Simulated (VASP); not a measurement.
# PdAu3 (Pm-3m) in VASP: further runs

The runs below take PdAu3 through single point, with PBEsol, LDA, r2SCAN.

Everything below comes from runs of VASP 6.6.1. Logs are shortened: lines on timing, memory, paths and dates and some standing lists are left out, and cuts for length are marked.

### 1 The cell of the first run

Symmetry: Pm-3m, No. 221, cubic system. Conventional cell: a = 4.071 Å, b = 4.071 Å, c = 4.071 Å, α = 90.00°, β = 90.00°, γ = 90.00°. Within 3.8 Å of Au (site symmetry 4/mmm) lie 8 Au at 2.88 Å and 4 Pd at 2.88 Å. Pd (site symmetry m-3m) has 12 Au at 2.88 Å within 3.8 Å.

### 2 Single point, PBEsol

INCAR

```
SYSTEM = PdAu3
ALGO = Normal
EDIFF = 1E-6
ENCUT = 500
GGA = PS
GGA_COMPAT = .FALSE.
ISIF = 2
ISMEAR = -1
LASPH = .TRUE.
LCHARG = .FALSE.
LREAL = .FALSE.
LWAVE = .FALSE.
NBANDS = 30
NELM = 120
PREC = Accurate
SIGMA = 0.05
```

KPOINTS

```
k-points
0
G
  7 7 7
  0 0 0
```

POSCAR

```
PdAu3
1.0
    4.0710825900      0.0000000000      0.0000000000
    0.0000000000      4.0710825900      0.0000000000
    0.0000000000      0.0000000000      4.0710825900
Au Pd
3 1
Direct
    0.5000000000      0.5000000000      0.0000000000
    0.5000000000      0.0000000000      0.5000000000
    0.0000000000      0.5000000000      0.5000000000
    0.0000000000      0.0000000000      0.0000000000
```

Potentials or basis: VASP PAW PBE potentials, release 64 (Au, Pd).

The run is started by

```sh
cat potpaw_PBE.64/Au/POTCAR potpaw_PBE.64/Pd/POTCAR > POTCAR
mpirun -np 1 vasp_std > vasp.out
```

OUTCAR:

```text
SYSTEM = PdAu3
   EDIFF = 1E-6
   ENCUT = 500
   GGA = PS
   ISIF = 2
   ISMEAR = -1
   LASPH = .TRUE.
   LREAL = .FALSE.
   NELM = 120
   PREC = Accurate

 ion  position               nearest neighbor table
   1  0.500  0.500  0.000-   2 2.88   3 2.88   4 2.88   2 2.88   3 2.88   2 2.88   4 2.88   2 2.88
                             3 2.88   4 2.88   3 2.88   4 2.88
   2  0.500  0.000  0.500-   1 2.88   3 2.88   4 2.88   1 2.88   4 2.88   1 2.88   3 2.88   1 2.88
                             3 2.88   4 2.88   4 2.88   3 2.88
   3  0.000  0.500  0.500-   1 2.88   2 2.88   4 2.88   1 2.88   4 2.88   2 2.88   4 2.88   4 2.88
                             1 2.88   2 2.88   1 2.88   2 2.88
   4  0.000  0.000  0.000-   1 2.88   2 2.88   3 2.88   2 2.88   3 2.88   1 2.88   3 2.88   3 2.88
                             1 2.88   2 2.88   2 2.88   1 2.88

  LATTYP: Found a simple cubic cell.
 ALAT       =     4.0710825900

  Lattice vectors:

 A1 = (   4.0710825900,   0.0000000000,   0.0000000000)
 A2 = (   0.0000000000,   4.0710825900,   0.0000000000)
 A3 = (   0.0000000000,   0.0000000000,   4.0710825900)

Analysis of symmetry for initial positions (statically):
=====================================================================
 Subroutine PRICEL returns:
 Original cell was already a primitive cell.

 Routine SETGRP: Setting up the symmetry group for a
 simple cubic supercell.

 Subroutine GETGRP returns: Found 48 space group operations
 (whereof 48 operations were pure point group operations)
 out of a pool of 48 trial point group operations.

The static configuration has the point symmetry O_h .

Analysis of symmetry for dynamics (positions and initial velocities):
=====================================================================
 Subroutine PRICEL returns:
 Original cell was already a primitive cell.

 Routine SETGRP: Setting up the symmetry group for a
 simple cubic supercell.

 Subroutine GETGRP returns: Found 48 space group operations
 (whereof 48 operations were pure point group operations)
 out of a pool of 48 trial point group operations.

The dynamic configuration has the point symmetry O_h .

 Subroutine INISYM returns: Found 48 space group operations
 (whereof 48 operations are pure point group operations),
 and found     1 'primitive' translations

----------------------------------------------------------------------------------------
[... 90 lines left out ...]
   ENCUT  =  500.0 eV  36.75 Ry    6.06 a.u.   7.42  7.42  7.42*2*pi/ulx,y,z
   NELM   =    120;   NELMIN=  2; NELMDL= -5     # of ELM steps
   EDIFF  = 0.1E-05   stopping-criterion for ELM
   LREAL  =      F    real-space projection
   EDIFFG = 0.1E-04   stopping-criterion for IOM
   NSW    =      0    number of steps for IOM
   IBRION =     -1    ionic relax: 0-MD 1-quasi-New 2-CG
   NFREE  =      0    steps in history (QN), initial steepest desc. (CG)
   ISIF   =      2    stress and relaxation
   ISYM   =      2    0-nonsym 1-usesym 2-fastsym
   POTIM  = 0.5000    time-step for ionic-motion
   TEBEG  =    0.0;   TEEND  =   0.0 temperature during run
   PSTRESS=    0.0 pullay stress
   NELECT =      43.0000    total number of electrons
   NUPDOWN=      -1.0000    fix difference up-down
   EMIN   =  10.00;   EMAX   =-10.00  energy-range for DOS
   EFERMI =   0.00;   METHOD = LEGACY
   ISMEAR =    -1;   SIGMA  =   0.05  broadening in eV -4-tet -1-fermi 0-gaus
   EFERMI_NEDOS =   21; number of points for ismear=-14 and -15
   IALGO  =     38    algorithm
   IMIX   =      4    mixing-type and parameters
     AMIX     =   0.40;   BMIX     =  1.00
     AMIX_MAG =   1.60;   BMIX_MAG =  1.00
  volume/ion in A,a.u.               =      16.87       113.83
  Fermi-wavevector in a.u.,A,eV,Ry     =   1.408816  2.662277 27.004349  1.984764
  Thomas-Fermi vector in A             =   2.530936
   LORBIT       =      0    0 simple, 1 ext, 2 COOP (PROOUT), +10 PAW based schemes
   GGA     = PS    functional components
   LHFCALC =     F    Hartree Fock is set to
   AEXX    =    0.0000 exact exchange contribution
   IVDW    =     0    specifies the selected vdW correction
   LEPSILON=     F    determine dielectric tensor
   LRPA    =     F    only Hartree local field effects (RPA)
 non-spin polarized calculation
  energy-cutoff  :      500.00
  volume of cell :       67.47
 maximum number of plane-waves:      1743
 NGX is ok and might be reduce to    30
   NGX = 15   NGY = 15   NGZ = 15

 number of electron      42.9999990 magnetization

 Free energy of the ion-electron system (eV)
  ---------------------------------------------------
  ext. energy  EPLUGINS =         0.00000000
  ---------------------------------------------------
  free energy    TOTEN  =       -18.01386879 eV

  energy without entropy =      -18.00676787  energy(sigma->0) =      -18.01031833

 E-fermi :   8.6555     XC(G=0): -12.8447

 val. band max:        8.6122063939   @ k =   0.4286   0.2857   0.2857
 cond. band min:       8.8921603317   @ k =   0.2857   0.1429   0.1429
 fundamental gap:      0.2799539378
 Fermi energy:         8.6555484618

 k-point     1 :       0.0000    0.0000    0.0000
  band No.  band energies     occupation
      1      -0.2747      2.00000
      2       2.1802      2.00000
      3       2.5676      2.00000
      4       2.5676      2.00000
      5       2.6660      2.00000
      6       2.6660      2.00000
[... 649 lines left out ...]
     29      23.4628      0.00000
     30      23.6532      0.00000

------------------------ aborting loop because EDIFF is reached ----------------------------------------

  FORCE on cell =-STRESS in cart. coord.  units (eV):
  Direction    XX          YY          ZZ          XY          YZ          ZX
  --------------------------------------------------------------------------------------
  -------------------------------------------------------------------------------------
  Total       -2.2992394     -2.2992394     -2.2992394      0.0000000      0.0000000     -0.0000000
  in kB      -54.5965300    -54.5965300    -54.5965300      0.0000000      0.0000000     -0.0000000
  external PRESSURE =     -54.5965300 kB  Pullay stress =       0.0000000 kB

 VOLUME and BASIS-vectors are now :
 -----------------------------------------------------------------------------
  energy-cutoff  :      500.00
  volume of cell :       67.47
      direct lattice vectors                 reciprocal lattice vectors
     4.071082590  0.000000000  0.000000000     0.245634909  0.000000000  0.000000000
     0.000000000  4.071082590  0.000000000     0.000000000  0.245634909  0.000000000
     0.000000000  0.000000000  4.071082590     0.000000000  0.000000000  0.245634909

 POSITION                                       TOTAL-FORCE (eV/Angst)
 -----------------------------------------------------------------------------------
      2.03554      2.03554      0.00000         0.000000      0.000000      0.000000
      2.03554      0.00000      2.03554         0.000000      0.000000      0.000000
      0.00000      2.03554      2.03554         0.000000      0.000000      0.000000
      0.00000      0.00000      0.00000         0.000000      0.000000      0.000000
 -----------------------------------------------------------------------------------
    total drift:                                0.000000      0.000000     -0.000000

  FREE ENERGIE OF THE ION-ELECTRON SYSTEM (eV)
  ---------------------------------------------------
  free  energy   TOTEN  =       -18.0138687879 eV

  energy  without entropy=      -18.0067678747  energy(sigma->0) =      -18.01031833
```

OSZICAR:

```text
N       E                     dE             d eps       ncg     rms          rms(c)
DAV:   1     0.269927447872E+03    0.26993E+03   -0.21225E+04  1200   0.133E+03
DAV:   2    -0.127542927369E+02   -0.28268E+03   -0.26905E+03  1308   0.311E+02
DAV:   3    -0.196399546943E+02   -0.68857E+01   -0.68166E+01  1362   0.495E+01
DAV:   4    -0.196904263381E+02   -0.50472E-01   -0.50463E-01  1302   0.446E+00
DAV:   5    -0.196912243946E+02   -0.79806E-03   -0.79805E-03  1362   0.579E-01    0.169E+01
DAV:   6    -0.183295989786E+02    0.13616E+01   -0.64832E+00  1332   0.264E+01    0.132E+01
DAV:   7    -0.182080004521E+02    0.12160E+00   -0.48606E+00  1290   0.152E+01    0.703E+00
DAV:   8    -0.180191746681E+02    0.18883E+00   -0.61658E-01  1308   0.897E+00    0.362E+00
DAV:   9    -0.180216978460E+02   -0.25232E-02   -0.73455E-02  1370   0.183E+00    0.746E-01
DAV:  10    -0.180138752156E+02    0.78226E-02   -0.48439E-02  1314   0.181E+00    0.962E-02
DAV:  11    -0.180138718860E+02    0.33296E-05   -0.77825E-04  1338   0.221E-01    0.500E-02
DAV:  12    -0.180138693488E+02    0.25372E-05   -0.11155E-05  1326   0.249E-02    0.792E-03
DAV:  13    -0.180138687879E+02    0.56094E-06   -0.15027E-06   810   0.974E-03
   1 F= -.18013869E+02 E0= -.18010318E+02  d E =-.710091E-02
```

stdout:

```text
POSCAR found type information on POSCAR AuPd
 POSCAR found :  2 types and       4 ions
 scaLAPACK will be used
 -----------------------------------------------------------------------------
|                                                                             |
|                                                                             |
|     You enforced a specific xc type in the INCAR file but a different       |
|     I HOPE YOU KNOW WHAT YOU ARE DOING!                                     |
|                                                                             |
 -----------------------------------------------------------------------------

 LDA part: xc-table for (Slater+PW92), standard interpolation
 POSCAR, INCAR and KPOINTS ok, starting setup
 FFT: planning ... GRIDC
 FFT: planning ... GRID_SOFT
 FFT: planning ... GRID
 WAVECAR not read
 entering main loop
```

It took 60 s on 1 thread of AMD EPYC 7R43 (Zen 3), shared host; peak memory 0.15 GiB.

What came out:

```
Free energy : -18.0139 eV
Pressure    : -5.5 GPa
```

Caveat: the PAW data sets were made with another functional, which shifts forces and pressure a little; spin-orbit coupling is left out, which moves the levels of the heavy elements.

### 3 Single point, LDA

INCAR

```
ALGO     = Normal         # electronic algorithm
EDIFF    = 1E-6           # SCF threshold, eV
ENCUT    = 500            # plane-wave cutoff, eV
GGA_COMPAT= False        
ISIF     = 2              # what is computed and relaxed
ISMEAR   = -1             # smearing method
LASPH    = True           # aspherical terms in the spheres
LCHARG   = False          # write CHGCAR
LREAL    = False          # projectors in reciprocal space
LWAVE    = False          # write WAVECAR
NBANDS   = 30             # bands
NELM     = 120            # most SCF steps
PREC     = Accurate       # precision mode
SIGMA    = 0.05           # smearing width, eV
```

KPOINTS

```
k-points
0
Gamma
  7 7 7
```

POSCAR is that of step 2.

Potentials or basis: VASP PAW LDA potentials, release 64 (Au, Pd).

The run is started by

```sh
cat potpaw_LDA.64/Au/POTCAR potpaw_LDA.64/Pd/POTCAR > POTCAR
mpirun -np 1 vasp_std > vasp.out
```

OUTCAR:

```text
EDIFF = 1E-6
   ENCUT = 500
   ISIF = 2
   ISMEAR = -1
   LASPH = True
   LREAL = False
   NELM = 120
   PREC = Accurate

 ion  position               nearest neighbor table
   1  0.500  0.500  0.000-   2 2.88   3 2.88   4 2.88   2 2.88   3 2.88   2 2.88   4 2.88   2 2.88
                             3 2.88   4 2.88   3 2.88   4 2.88
   2  0.500  0.000  0.500-   1 2.88   3 2.88   4 2.88   1 2.88   4 2.88   1 2.88   3 2.88   1 2.88
                             3 2.88   4 2.88   4 2.88   3 2.88
   3  0.000  0.500  0.500-   1 2.88   2 2.88   4 2.88   1 2.88   4 2.88   2 2.88   4 2.88   4 2.88
                             1 2.88   2 2.88   1 2.88   2 2.88
   4  0.000  0.000  0.000-   1 2.88   2 2.88   3 2.88   2 2.88   3 2.88   1 2.88   3 2.88   3 2.88
[... 857 lines left out ...]
  Total       -4.0252964     -4.0252964     -4.0252964      0.0000000      0.0000000      0.0000000
  in kB      -95.5825715    -95.5825715    -95.5825715      0.0000000      0.0000000      0.0000000
  external PRESSURE =     -95.5825715 kB  Pullay stress =       0.0000000 kB

 VOLUME and BASIS-vectors are now :
 -----------------------------------------------------------------------------
  energy-cutoff  :      500.00
  volume of cell :       67.47
      direct lattice vectors                 reciprocal lattice vectors
     4.071082590  0.000000000  0.000000000     0.245634909  0.000000000  0.000000000
     0.000000000  4.071082590  0.000000000     0.000000000  0.245634909  0.000000000
     0.000000000  0.000000000  4.071082590     0.000000000  0.000000000  0.245634909

 POSITION                                       TOTAL-FORCE (eV/Angst)
 -----------------------------------------------------------------------------------
      2.03554      2.03554      0.00000         0.000000      0.000000      0.000000
      2.03554      0.00000      2.03554         0.000000      0.000000      0.000000
      0.00000      2.03554      2.03554         0.000000      0.000000      0.000000
      0.00000      0.00000      0.00000         0.000000      0.000000      0.000000
 -----------------------------------------------------------------------------------
    total drift:                                0.000000      0.000000     -0.000000

  FREE ENERGIE OF THE ION-ELECTRON SYSTEM (eV)
  ---------------------------------------------------
  free  energy   TOTEN  =       -20.0345276413 eV

  energy  without entropy=      -20.0275086063  energy(sigma->0) =      -20.03101812
```

stdout:

```text
POSCAR found type information on POSCAR AuPd
 POSCAR found :  2 types and       4 ions
 scaLAPACK will be used
 LDA part: xc-table for (Slater(with rela. corr.)+CA(PZ))
 , standard interpolation
 POSCAR, INCAR and KPOINTS ok, starting setup
 FFT: planning ... GRIDC
 FFT: planning ... GRID_SOFT
 FFT: planning ... GRID
 WAVECAR not read
 entering main loop
```

Wall time 50 s (1 thread of AMD EPYC 7R43 (Zen 3), shared host); peak memory 0.13 GiB.

What came out:

| Property | Result |
| --- | --- |
| Free energy | -20.0345 eV |
| Pressure | -9.6 GPa |

Caveat: spin-orbit coupling is left out, which moves the levels of the heavy elements.

### 4 Single point, r2SCAN

POSCAR is that of step 3.

INCAR.step1

```
  PREC = Accurate
  ENCUT = 550
  ISMEAR = -1
  SIGMA = 0.05
  LREAL = F
  LASPH = T
  NELM = 120
  NBANDS = 30
  GGA = PE
  ALGO = Normal
  EDIFF = 1E-5
  LWAVE = T
  LCHARG = F
  GGA_COMPAT = F
```

INCAR.step2

```
  PREC = Accurate
  ENCUT = 550
  EDIFF = 1E-6
  ISMEAR = -1
  SIGMA = 0.05
  LREAL = F
  LASPH = T
  NELM = 120
  ALGO = Normal
  ISIF = 2
  LWAVE = F
  LCHARG = F
  METAGGA = R2SCAN
  LMIXTAU = T
  NBANDS = 30
  ISTART = 1
  GGA_COMPAT = F
```

KPOINTS

```
regular mesh
0
Gamma
  7 7 7
```

Potentials or basis: VASP PAW PBE potentials, release 64 (Au, Pd).

The run is started by

```sh
cat potpaw_PBE.64/Au/POTCAR potpaw_PBE.64/Pd/POTCAR > POTCAR
cp INCAR.step1 INCAR
mpirun -np 1 vasp_std > vasp.out
cp INCAR.step2 INCAR
mpirun -np 1 vasp_std > vasp.out
```

It took 3.4 min on 1 thread of AMD EPYC 7R43 (Zen 3), shared host; peak memory 0.17 GiB.

It converged, with:

- Free energy: -175.1012 eV
- Pressure: 0.0 GPa

Levels at points of the mesh, in eV from the Fermi level:
```tsv
k point	band 19	band 20	band 21	band 22	band 23	band 24
(0.00, 0.00, 0.00)	-0.31	-0.31	-0.31	2.07	2.07	2.07
```

Caveat: the PAW data sets were made with another functional, which shifts forces and pressure a little; spin-orbit coupling is left out, which moves the levels of the heavy elements.

### 5 Overview

```csv
level,potentials or basis,cutoff (eV),gap on the mesh (eV),pressure (GPa)
PBEsol,"VASP PAW PBE potentials, release 64 (Au, Pd)",500,none,-5.5
LDA,"VASP PAW LDA potentials, release 64 (Au, Pd)",500,none,-9.6
r2SCAN,"VASP PAW PBE potentials, release 64 (Au, Pd)",550,none,0.0
```

Alike in all rows: task single point; no spin polarisation; cell as given; k mesh 7 × 7 × 7; smearing fermi-dirac 0.05 eV.

Caveats: spin-orbit coupling is left out, which moves the levels of the heavy elements; the PAW data sets were made with another functional, which shifts forces and pressure a little (some runs).

Absolute energies hang on the potentials; compare differences alone.
